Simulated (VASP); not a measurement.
# TiCuNi2 (I4/mmm) in VASP: notebook

TiCuNi2 is run at these levels: PBEsol; tasks: single point.

Everything below comes from runs of VASP 6.6.1. Logs are shortened: lines on timing, memory, paths and dates and some standing lists are left out, and cuts for length are marked.

### Step 1. The cell of the first run

It takes space group I4/mmm (No. 139, tetragonal). Conventional cell: a = 3.599 Å, b = 3.599 Å, c = 7.003 Å, α = 90.00°, β = 90.00°, γ = 90.00°. Cu (site symmetry 4/mmm) has 8 Ni at 2.51 Å and 4 Ti at 2.54 Å within 3.3 Å. Within 3.3 Å of Ni (site symmetry -4m2) lie 4 Cu at 2.51 Å and 4 Ti at 2.51 Å and 4 Ni at 2.54 Å. Within 3.3 Å of Ti (site symmetry 4/mmm) lie 8 Ni at 2.51 Å and 4 Cu at 2.54 Å.

### Step 2. Single point, PBEsol, collinear spin, ferromagnetic start (volume scaled by 0.94)

The input, INCAR:

```
SYSTEM = TiCuNi2
PREC = Accurate
ENCUT = 520
EDIFF = 1E-7
ISMEAR = -1
SIGMA = 0.05
LREAL = .FALSE.
LASPH = .TRUE.
NELM = 150
ALGO = Normal
ISIF = 2
LWAVE = .FALSE.
LCHARG = .FALSE.
ISPIN = 2
MAGMOM = 0.6 1 1 1
LORBIT = 11
LMAXMIX = 4
GGA = PS
NBANDS = 34
```

The input, KPOINTS:

```
Automatic mesh
0
G
  10 10 10
  0 0 0
```

The input, POSCAR:

```
TiCuNi2
1.0
   -1.7992846626      1.7992846626      3.5016980548
    1.7992846626     -1.7992846626      3.5016980548
    1.7992846626      1.7992846626     -3.5016980548
Cu Ni Ti
1 2 1
Direct
    0.5000000000      0.5000000000      0.0000000000
    0.2500000000      0.7500000000      0.5000000000
    0.7500000000      0.2500000000      0.5000000000
    0.0000000000      0.0000000000      0.0000000000
```

Potentials or basis: VASP PAW PBE potentials, release 64 (Cu, Ni, Ti_sv).

Started as:

```bash
cat potpaw_PBE.64/Cu/POTCAR potpaw_PBE.64/Ni/POTCAR potpaw_PBE.64/Ti_sv/POTCAR > POTCAR
mpirun -np 1 vasp_std > vasp.out
```

OUTCAR:

```text
SYSTEM = TiCuNi2
   PREC = Accurate
   ENCUT = 520
   EDIFF = 1E-7
   ISMEAR = -1
   LREAL = .FALSE.
   LASPH = .TRUE.
   NELM = 150
   ISIF = 2
   ISPIN = 2
   LORBIT = 11
   GGA = PS

 ion  position               nearest neighbor table
   1  0.500  0.500  0.000-   2 2.51   3 2.51   2 2.51   3 2.51   2 2.51   3 2.51   2 2.51   3 2.51
                             4 2.54   4 2.54   4 2.54   4 2.54
   2  0.250  0.750  0.500-   4 2.51   1 2.51   1 2.51   4 2.51   1 2.51   4 2.51   4 2.51   1 2.51
                             3 2.54   3 2.54   3 2.54   3 2.54
   3  0.750  0.250  0.500-   1 2.51   4 2.51   1 2.51   4 2.51   1 2.51   4 2.51   1 2.51   4 2.51
                             2 2.54   2 2.54   2 2.54   2 2.54
   4  0.000  0.000  0.000-   3 2.51   2 2.51   2 2.51   3 2.51   2 2.51   3 2.51   3 2.51   2 2.51
                             1 2.54   1 2.54   1 2.54   1 2.54

  LATTYP: Found a body centered tetragonal cell.
 ALAT       =     3.5985693252
 C/A-ratio  =     1.9461612315

  Lattice vectors:

 A1 = (  -1.7992846626,   1.7992846626,   3.5016980548)
 A2 = (   1.7992846626,  -1.7992846626,   3.5016980548)
 A3 = (   1.7992846626,   1.7992846626,  -3.5016980548)

Analysis of symmetry for initial positions (statically):
=====================================================================
 Subroutine PRICEL returns:
 Original cell was already a primitive cell.

 Routine SETGRP: Setting up the symmetry group for a
 body centered tetragonal supercell.

 Subroutine GETGRP returns: Found 16 space group operations
 (whereof 16 operations were pure point group operations)
 out of a pool of 16 trial point group operations.

The static configuration has the point symmetry D_4h.

Analysis of symmetry for dynamics (positions and initial velocities):
=====================================================================
 Subroutine PRICEL returns:
 Original cell was already a primitive cell.

 Routine SETGRP: Setting up the symmetry group for a
 body centered tetragonal supercell.

 Subroutine GETGRP returns: Found 16 space group operations
 (whereof 16 operations were pure point group operations)
 out of a pool of 16 trial point group operations.

The dynamic configuration has the point symmetry D_4h.

Analysis of structural, dynamic, and magnetic symmetry:
=====================================================================
 Subroutine PRICEL returns:
 Original cell was already a primitive cell.

 Routine SETGRP: Setting up the symmetry group for a
 body centered tetragonal supercell.

 Subroutine GETGRP returns: Found 16 space group operations
 (whereof 16 operations were pure point group operations)
 out of a pool of 16 trial point group operations.

The overall configuration has the point symmetry D_4h.

 Subroutine INISYM returns: Found 16 space group operations
 (whereof 16 operations are pure point group operations),
 and found     1 'primitive' translations

----------------------------------------------------------------------------------------

                                     Primitive cell

  volume of cell :      45.3459

  direct lattice vectors                    reciprocal lattice vectors
    -1.799284663  1.799284663  3.501698055     0.000000000  0.277888213  0.142787868
     1.799284663 -1.799284663  3.501698055     0.277888213  0.000000000  0.142787868
     1.799284663  1.799284663 -3.501698055     0.277888213  0.277888213  0.000000000

  length of vectors
     4.328595599  4.328595599  4.328595599     0.312426366  0.312426366  0.392993280

  position of ions in fractional coordinates (direct lattice)
     0.500000000  0.500000000  0.000000000
     0.250000000  0.750000000  0.500000000
     0.750000000  0.250000000  0.500000000
     0.000000000  0.000000000  0.000000000

  ion indices of the primitive-cell ions
   primitive index   ion index
                 1           1
                 2           2
                 3           3
                 4           4

----------------------------------------------------------------------------------------

 KPOINTS: Automatic mesh

Automatic generation of k-mesh.
 Grid dimensions read from file:
 generate k-points for:   10   10   10

 Generating k-lattice:

[... 21 lines left out ...]
  0.300000  0.000000 -0.000000      8.000000
  0.400000 -0.000000  0.000000      8.000000
  0.500000  0.000000  0.000000      4.000000
[... 16 lines left out ...]
  0.300000  0.300000 -0.000000      8.000000
  0.400000  0.300000  0.000000     16.000000
 [... further k-points ...]
   k-points           NKPTS =    102   k-points in BZ     NKDIM =    102   number of bands    NBANDS=     34
   number of dos      NEDOS =    301   number of ions     NIONS =      4
   total plane-waves  NPLWV =  32768
   dimension x,y,z NGX =    32 NGY =   32 NGZ =   32
   dimension x,y,z NGXF=    64 NGYF=   64 NGZF=   64
   ions per type =               1   2   1
   NGX,Y,Z   is equivalent  to a cutoff of  12.29, 12.29, 12.29 a.u.
   NGXF,Y,Z  is equivalent  to a cutoff of  24.58, 24.58, 24.58 a.u.
 SYSTEM =  TiCuNi2
   PREC   = accura    normal or accurate (medium, high low for compatibility)
   ISTART =      0    job   : 0-new  1-cont  2-samecut
   ICHARG =      2    charge: 1-file 2-atom 10-const
   ISPIN  =      2    spin polarized calculation?
   LNONCOLLINEAR =      F non collinear calculations
   LSORBIT =      F    spin-orbit coupling
   LASPH  =      T    aspherical Exc in radial PAW
   ENCUT  =  520.0 eV  38.22 Ry    6.18 a.u.   8.05  8.05  8.05*2*pi/ulx,y,z
   NELM   =    150;   NELMIN=  2; NELMDL= -5     # of ELM steps
   EDIFF  = 0.1E-06   stopping-criterion for ELM
   LREAL  =      F    real-space projection
   EDIFFG = 0.1E-05   stopping-criterion for IOM
   NSW    =      0    number of steps for IOM
   IBRION =     -1    ionic relax: 0-MD 1-quasi-New 2-CG
   NFREE  =      0    steps in history (QN), initial steepest desc. (CG)
   ISIF   =      2    stress and relaxation
   ISYM   =      2    0-nonsym 1-usesym 2-fastsym
   POTIM  = 0.5000    time-step for ionic-motion
   TEBEG  =    0.0;   TEEND  =   0.0 temperature during run
   PSTRESS=    0.0 pullay stress
   NELECT =      43.0000    total number of electrons
   NUPDOWN=      -1.0000    fix difference up-down
   EMIN   =  10.00;   EMAX   =-10.00  energy-range for DOS
   EFERMI =   0.00;   METHOD = LEGACY
   ISMEAR =    -1;   SIGMA  =   0.05  broadening in eV -4-tet -1-fermi 0-gaus
   EFERMI_NEDOS =   21; number of points for ismear=-14 and -15
   IALGO  =     38    algorithm
   IMIX   =      4    mixing-type and parameters
     AMIX     =   0.40;   BMIX     =  1.00
     AMIX_MAG =   1.60;   BMIX_MAG =  1.00
  volume/ion in A,a.u.               =      11.34        76.50
  Fermi-wavevector in a.u.,A,eV,Ry     =   1.608366  3.039371 35.196103  2.586841
  Thomas-Fermi vector in A             =   2.704247
   LORBIT       =     11    0 simple, 1 ext, 2 COOP (PROOUT), +10 PAW based schemes
   GGA     = PS    functional components
   LHFCALC =     F    Hartree Fock is set to
   AEXX    =    0.0000 exact exchange contribution
   IVDW    =     0    specifies the selected vdW correction
   LEPSILON=     F    determine dielectric tensor
   LRPA    =     F    only Hartree local field effects (RPA)
 spin polarized calculation
  energy-cutoff  :      520.00
  volume of cell :       45.35
 maximum number of plane-waves:      1237
   NGX = 17   NGY = 17   NGZ = 17

 number of electron      42.9999983 magnetization       0.0000019

 number of electron      42.9999983 magnetization      -0.0000058

 Free energy of the ion-electron system (eV)
  ---------------------------------------------------
  ext. energy  EPLUGINS =         0.00000000
  ---------------------------------------------------
  free energy    TOTEN  =       -26.38370507 eV

  energy without entropy =      -26.37049974  energy(sigma->0) =      -26.37710240

 E-fermi :   9.9164     XC(G=0): -13.3846

 val. band max:        9.8810740597   @ k =  -0.1000   0.2000   0.1000
 cond. band min:       9.9166608982   @ k =  -0.2000  -0.4000   0.1000
 fundamental gap:      0.0355868385
 Fermi energy:         9.9163892342

 spin component 1

 k-point     1 :       0.0000    0.0000    0.0000
  band No.  band energies     occupation
      1     -46.7763      1.00000
      2     -23.1568      1.00000
      3     -23.1568      1.00000
      4     -23.1152      1.00000
      5       1.0221      1.00000
      6       5.0006      1.00000
[... 853 lines left out ...]
     32      21.3331      0.00000
     33      24.9804      0.00000

 [... further k-points ...]

 spin component 2

 k-point     1 :       0.0000    0.0000    0.0000
  band No.  band energies     occupation
      1     -46.7763      1.00000
      2     -23.1568      1.00000
      3     -23.1568      1.00000
      4     -23.1152      1.00000
      5       1.0221      1.00000
      6       5.0006      1.00000
[... 853 lines left out ...]
     32      21.3331      0.00000
     33      24.9804      0.00000

 [... further k-points ...]

 [bands above 33 left out]

------------------------ aborting loop because EDIFF is reached ----------------------------------------

  FORCE on cell =-STRESS in cart. coord.  units (eV):
  Direction    XX          YY          ZZ          XY          YZ          ZX
  --------------------------------------------------------------------------------------
  -------------------------------------------------------------------------------------
  Total        1.5616523      1.5616523      1.3534783      0.0000000     -0.0000000      0.0000000
  in kB       55.1767975     55.1767975     47.8215281      0.0000000     -0.0000000      0.0000000
  external PRESSURE =      52.7250410 kB  Pullay stress =       0.0000000 kB

 VOLUME and BASIS-vectors are now :
 -----------------------------------------------------------------------------
  energy-cutoff  :      520.00
  volume of cell :       45.35
      direct lattice vectors                 reciprocal lattice vectors
    -1.799284663  1.799284663  3.501698055     0.000000000  0.277888213  0.142787868
     1.799284663 -1.799284663  3.501698055     0.277888213  0.000000000  0.142787868
     1.799284663  1.799284663 -3.501698055     0.277888213  0.277888213  0.000000000

 POSITION                                       TOTAL-FORCE (eV/Angst)
 -----------------------------------------------------------------------------------
      0.00000      0.00000      3.50170         0.000000     -0.000000     -0.000000
      1.79928     -0.00000      1.75085         0.000000      0.000000     -0.000000
     -0.00000      1.79928      1.75085        -0.000000     -0.000000      0.000000
      0.00000      0.00000      0.00000         0.000000     -0.000000     -0.000000
 -----------------------------------------------------------------------------------
    total drift:                               -0.000000     -0.000000     -0.000000

  FREE ENERGIE OF THE ION-ELECTRON SYSTEM (eV)
  ---------------------------------------------------
  free  energy   TOTEN  =       -26.3837050719 eV

  energy  without entropy=      -26.3704997355  energy(sigma->0) =      -26.37710240

 total charge

# of ion       s       p       d       tot
------------------------------------------
    1        0.546   0.508   9.119  10.173
    2        0.539   0.540   8.373   9.452
    3        0.539   0.540   8.373   9.452
    4        2.256   6.200   1.933  10.389
--------------------------------------------------
tot          3.880   7.789  27.797  39.466

 magnetization (x)

# of ion       s       p       d       tot
------------------------------------------
    1       -0.000   0.000   0.000   0.000
    2        0.000   0.000  -0.000   0.000
    3        0.000   0.000  -0.000   0.000
    4       -0.000   0.000   0.000  -0.000
--------------------------------------------------
tot         -0.000   0.000  -0.000  -0.000
```

Run time: 2.6 min. Hardware: 1 thread of Intel Xeon 6975P-C (Granite Rapids), shared host; peak memory 0.39 GiB.

Results:

| Property | Result |
| --- | --- |
| Free energy | -26.3837 eV |
| Pressure | 5.3 GPa |
| Net moment | 0.00 μB per cell |
| Valence electrons inside the program's atomic spheres | Cu 10.17; Ni 9.45; Ti 10.39 |

Caveat: the PAW data sets were made with another functional, which shifts forces and pressure a little.

### Step 3. Single point, PBEsol, collinear spin, ferromagnetic start (volume scaled by 0.96)

The input, INCAR:

```
ALGO     = Fast           # electronic algorithm
EDIFF    = 1E-6           # SCF threshold, eV
ENCUT    = 520            # plane-wave cutoff, eV
GGA      = PS             # functional
ISIF     = 2              # what is computed and relaxed
ISMEAR   = -1             # smearing method
ISPIN    = 2              # spin polarisation
LASPH    = True           # aspherical terms in the spheres
LCHARG   = False          # write CHGCAR
LMAXMIX  = 4              # l up to which the mixer works
LORBIT   = 11             # projections on sites
LREAL    = False          # projectors in reciprocal space
LWAVE    = False          # write WAVECAR
MAGMOM   = 0.6 1 1 1      # initial moments
NBANDS   = 34             # bands
NELM     = 150            # most SCF steps
PREC     = Accurate       # precision mode
SIGMA    = 0.05           # smearing width, eV
```

The input, KPOINTS:

```
k-points
0
Gamma
  10 10 10
```

The input, POSCAR:

```
TiCuNi2
1.0
   -1.8119560988      1.8119560988      3.5263587128
    1.8119560988     -1.8119560988      3.5263587128
    1.8119560988      1.8119560988     -3.5263587128
Cu Ni Ti
1 2 1
Direct
    0.5000000000      0.5000000000      0.0000000000
    0.2500000000      0.7500000000      0.5000000000
    0.7500000000      0.2500000000      0.5000000000
    0.0000000000      0.0000000000      0.0000000000
```

Potentials or basis: VASP PAW PBE potentials, release 64 (Cu, Ni, Ti_sv).

Started as:

```bash
cat potpaw_PBE.64/Cu/POTCAR potpaw_PBE.64/Ni/POTCAR potpaw_PBE.64/Ti_sv/POTCAR > POTCAR
mpirun -np 1 vasp_std > vasp.out
```

Run time: 3.2 min. Hardware: 1 thread of Intel Xeon 6975P-C (Granite Rapids), shared host; peak memory 0.39 GiB.

The run converged. Its results:

```
Free energy                                           : -26.4024 eV
Pressure                                              : 0.9 GPa
Net moment                                            : 0.00 μB per cell
Valence electrons inside the program's atomic spheres : Cu 10.14; Ni 9.41; Ti 10.35
```

Stress tensor (GPa, compression positive):
```
1.12 0.00 0.00
0.00 1.12 0.00
0.00 0.00 0.35
```

Levels at points of the mesh, in eV from the Fermi level:
Spin up:
```
           k point  band 19  band 20  band 21  band 22  band 23  band 24
(0.00, 0.00, 0.00)    -0.93    -0.31     0.55     0.96     0.96     1.32
(0.50, 0.00, 0.00)    -1.50    -1.21    -0.87    -0.36     0.58     1.71
(0.50, 0.50, 0.00)    -1.26    -1.21    -0.27    -0.08     0.74     0.93
(0.50, 0.50, 0.50)    -1.40    -0.80    -0.31     1.32     2.09     2.23
```
Spin down:
| k point | band 19 | band 20 | band 21 | band 22 | band 23 | band 24 |
| --- | --- | --- | --- | --- | --- | --- |
| (0.00, 0.00, 0.00) | -0.93 | -0.31 | 0.55 | 0.96 | 0.96 | 1.32 |
| (0.50, 0.00, 0.00) | -1.50 | -1.21 | -0.87 | -0.36 | 0.58 | 1.71 |
| (0.50, 0.50, 0.00) | -1.26 | -1.21 | -0.27 | -0.08 | 0.74 | 0.93 |
| (0.50, 0.50, 0.50) | -1.40 | -0.80 | -0.31 | 1.32 | 2.09 | 2.23 |

Caveat: the PAW data sets were made with another functional, which shifts forces and pressure a little.
